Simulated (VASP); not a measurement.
# BaIrO3 (Pm-3m) in VASP: notebook, part 2 of 2

VASP 6.6.1.

**3. Single point, PBEsol (12.04 Å³/atom)**

This run uses another cell than the first one, of 12.04 Å³/atom.

File INCAR:

```
SYSTEM = BaIrO3
  ALGO = Normal
  EDIFF = 1E-6
  ENCUT = 600
  GGA = PS
  GGA_COMPAT = .False.
  ISIF = 2
  ISMEAR = 0
  LASPH = .True.
  LCHARG = .False.
  LREAL = .False.
  LWAVE = .False.
  NBANDS = 30
  NELM = 120
  PREC = Accurate
  SIGMA = 0.1
```

File KPOINTS:

```
k-points
0
Gamma
  10 10 10
  0 0 0
```

File POSCAR:

```
BaIrO3
1.0
    3.9195960695      0.0000000000      0.0000000000
    0.0000000000      3.9195960695      0.0000000000
    0.0000000000      0.0000000000      3.9195960695
Ba Ir O
1 1 3
Direct
    0.5000000000      0.5000000000      0.5000000000
    0.0000000000      0.0000000000      0.0000000000
    0.5000000000      0.0000000000      0.0000000000
    0.0000000000      0.5000000000      0.0000000000
    0.0000000000      0.0000000000      0.5000000000
```

Potentials or basis: VASP PAW PBE potentials, release 64 (Ba_sv, Ir_sv_GW, O).

On the command line:

```
$ cat potpaw_PBE.64/Ba_sv/POTCAR potpaw_PBE.64/Ir_sv_GW/POTCAR potpaw_PBE.64/O/POTCAR > POTCAR
$ mpirun -np 1 vasp_std > vasp.out
```

Run time: 54 s. Hardware: 1 thread of Intel Xeon 6975P-C (Granite Rapids), shared host; peak memory 0.27 GiB.

It converged, with:

- Free energy: -35.7552 eV
- Pressure: 14.9 GPa
- Band gap on the k mesh: zero (an odd number of electrons rules out a gap without spin polarisation)

Levels at points of the mesh, in eV from the Fermi level:
```tsv
k point	band 21	band 22	band 23	band 24	band 25	band 26
(0.00, 0.00, 0.00)	-2.66	-2.66	-2.66	-0.30	-0.30	2.98
(0.50, 0.00, 0.00)	-3.47	-0.29	-0.14	-0.14	2.63	5.21
(0.50, 0.50, 0.00)	-0.25	-0.25	0.24	0.99	6.00	6.29
(0.50, 0.50, 0.50)	0.83	0.83	0.83	4.65	4.65	4.65
```

Caveat: the cell stands under pressure; the PAW data sets were made with another functional, which shifts forces and pressure a little; spin-orbit coupling is left out, which moves the levels of the heavy elements; an odd number of electrons without spin polarisation forces a metal; a magnetic or distorted state may lie lower.

**4. Single point, PBEsol (13.58 Å³/atom)**

This run uses another cell than the first one, of 13.58 Å³/atom.

File INCAR:

```
  PREC = Accurate
  ENCUT = 600
  EDIFF = 1E-6
  ISMEAR = 0
  SIGMA = 0.1
  LREAL = False
  LASPH = True
  NELM = 120
  ALGO = Normal
  ISIF = 2
  LWAVE = False
  LCHARG = False
  GGA = PS
  NBANDS = 30
  GGA_COMPAT = False
```

File KPOINTS:

```
Automatic mesh
0
Gamma
  10 10 10
```

Changes to POSCAR since step 3:

```diff
@@ -2,5 +2,5 @@
 1.0
-    3.9195960695      0.0000000000      0.0000000000
-    0.0000000000      3.9195960695      0.0000000000
-    0.0000000000      0.0000000000      3.9195960695
+    4.0797540672      0.0000000000      0.0000000000
+    0.0000000000      4.0797540672      0.0000000000
+    0.0000000000      0.0000000000      4.0797540672
 Ba Ir O
```

Potentials or basis: VASP PAW PBE potentials, release 64 (Ba_sv, Ir_sv_GW, O).

On the command line:

```
$ cat potpaw_PBE.64/Ba_sv/POTCAR potpaw_PBE.64/Ir_sv_GW/POTCAR potpaw_PBE.64/O/POTCAR > POTCAR
$ mpirun -np 1 vasp_std > vasp.out
```

OUTCAR:

```text
PREC = Accurate
   ENCUT = 600
   EDIFF = 1E-6
   ISMEAR = 0
   LREAL = False
   LASPH = True
   NELM = 120
   ISIF = 2
   GGA = PS

 ion  position               nearest neighbor table
   1  0.500  0.500  0.500-   3 2.88   4 2.88   5 2.88   3 2.88   4 2.88   3 2.88   5 2.88   3 2.88
                             4 2.88   5 2.88   4 2.88   5 2.88   2 3.53   2 3.53   2 3.53   2 3.53
   2  0.000  0.000  0.000-   3 2.04   4 2.04   5 2.04   5 2.04   4 2.04   3 2.04   1 3.53   1 3.53
                             1 3.53   1 3.53   1 3.53   1 3.53   1 3.53   1 3.53
   3  0.500  0.000  0.000-   2 2.04   2 2.04   1 2.88   1 2.88   1 2.88   1 2.88
   4  0.000  0.500  0.000-   2 2.04   2 2.04   1 2.88   1 2.88   1 2.88   1 2.88
[... 999 lines left out ...]
  Total       -3.4289879     -3.4289879     -3.4289879      0.0000000      0.0000000     -0.0000000
  in kB      -80.9048536    -80.9048536    -80.9048536      0.0000000      0.0000000     -0.0000000
  external PRESSURE =     -80.9048536 kB  Pullay stress =       0.0000000 kB

 VOLUME and BASIS-vectors are now :
 -----------------------------------------------------------------------------
  energy-cutoff  :      600.00
  volume of cell :       67.91
      direct lattice vectors                 reciprocal lattice vectors
     4.079754067  0.000000000  0.000000000     0.245112814  0.000000000  0.000000000
     0.000000000  4.079754067  0.000000000     0.000000000  0.245112814  0.000000000
     0.000000000  0.000000000  4.079754067     0.000000000  0.000000000  0.245112814

 POSITION                                       TOTAL-FORCE (eV/Angst)
 -----------------------------------------------------------------------------------
      2.03988      2.03988      2.03988         0.000000      0.000000      0.000000
      0.00000      0.00000      0.00000         0.000000      0.000000      0.000000
      2.03988      0.00000      0.00000         0.000000      0.000000      0.000000
      0.00000      2.03988      0.00000         0.000000      0.000000      0.000000
      0.00000      0.00000      2.03988         0.000000      0.000000      0.000000
 -----------------------------------------------------------------------------------
    total drift:                                0.000000      0.000000     -0.000000

  FREE ENERGIE OF THE ION-ELECTRON SYSTEM (eV)
  ---------------------------------------------------
  free  energy   TOTEN  =       -35.8826316007 eV

  energy  without entropy=      -35.8598000225  energy(sigma->0) =      -35.87121581
```

Run time: 82 s. Hardware: 1 thread of AMD EPYC 9R45 (Zen 5), shared host; peak memory 0.28 GiB.

Results:

```yaml
Free_energy: -35.8826 eV
Pressure: -8.1 GPa
Band_gap_on_the_k_mesh: zero (an odd number of electrons rules out a gap without spin polarisation)
```

Caveat: the cell stands under tension; the PAW data sets were made with another functional, which shifts forces and pressure a little; spin-orbit coupling is left out, which moves the levels of the heavy elements; an odd number of electrons without spin polarisation forces a metal; a magnetic or distorted state may lie lower.

**5. Overview**

```csv
cell,gap on the mesh (eV),pressure (GPa)
"a = 3.961 Å, 5 atoms",none,7.6
"a = 3.920 Å, 5 atoms",none,14.9
"a = 4.080 Å, 5 atoms",none,-8.1
```

Alike in all rows: task single point; level PBEsol; potentials or basis VASP PAW PBE potentials, release 64 (Ba_sv, Ir_sv_GW, O); no spin polarisation; k mesh 10 × 10 × 10; cutoff (eV) 600; smearing gaussian 0.1 eV.

Caveats: the PAW data sets were made with another functional, which shifts forces and pressure a little; spin-orbit coupling is left out, which moves the levels of the heavy elements; an odd number of electrons without spin polarisation forces a metal; a magnetic or distorted state may lie lower; the cell stands under pressure (at least some runs); the cell stands under tension (at least some runs).

Total energies depend on the potentials used, so only differences within one code and one set of settings carry meaning.
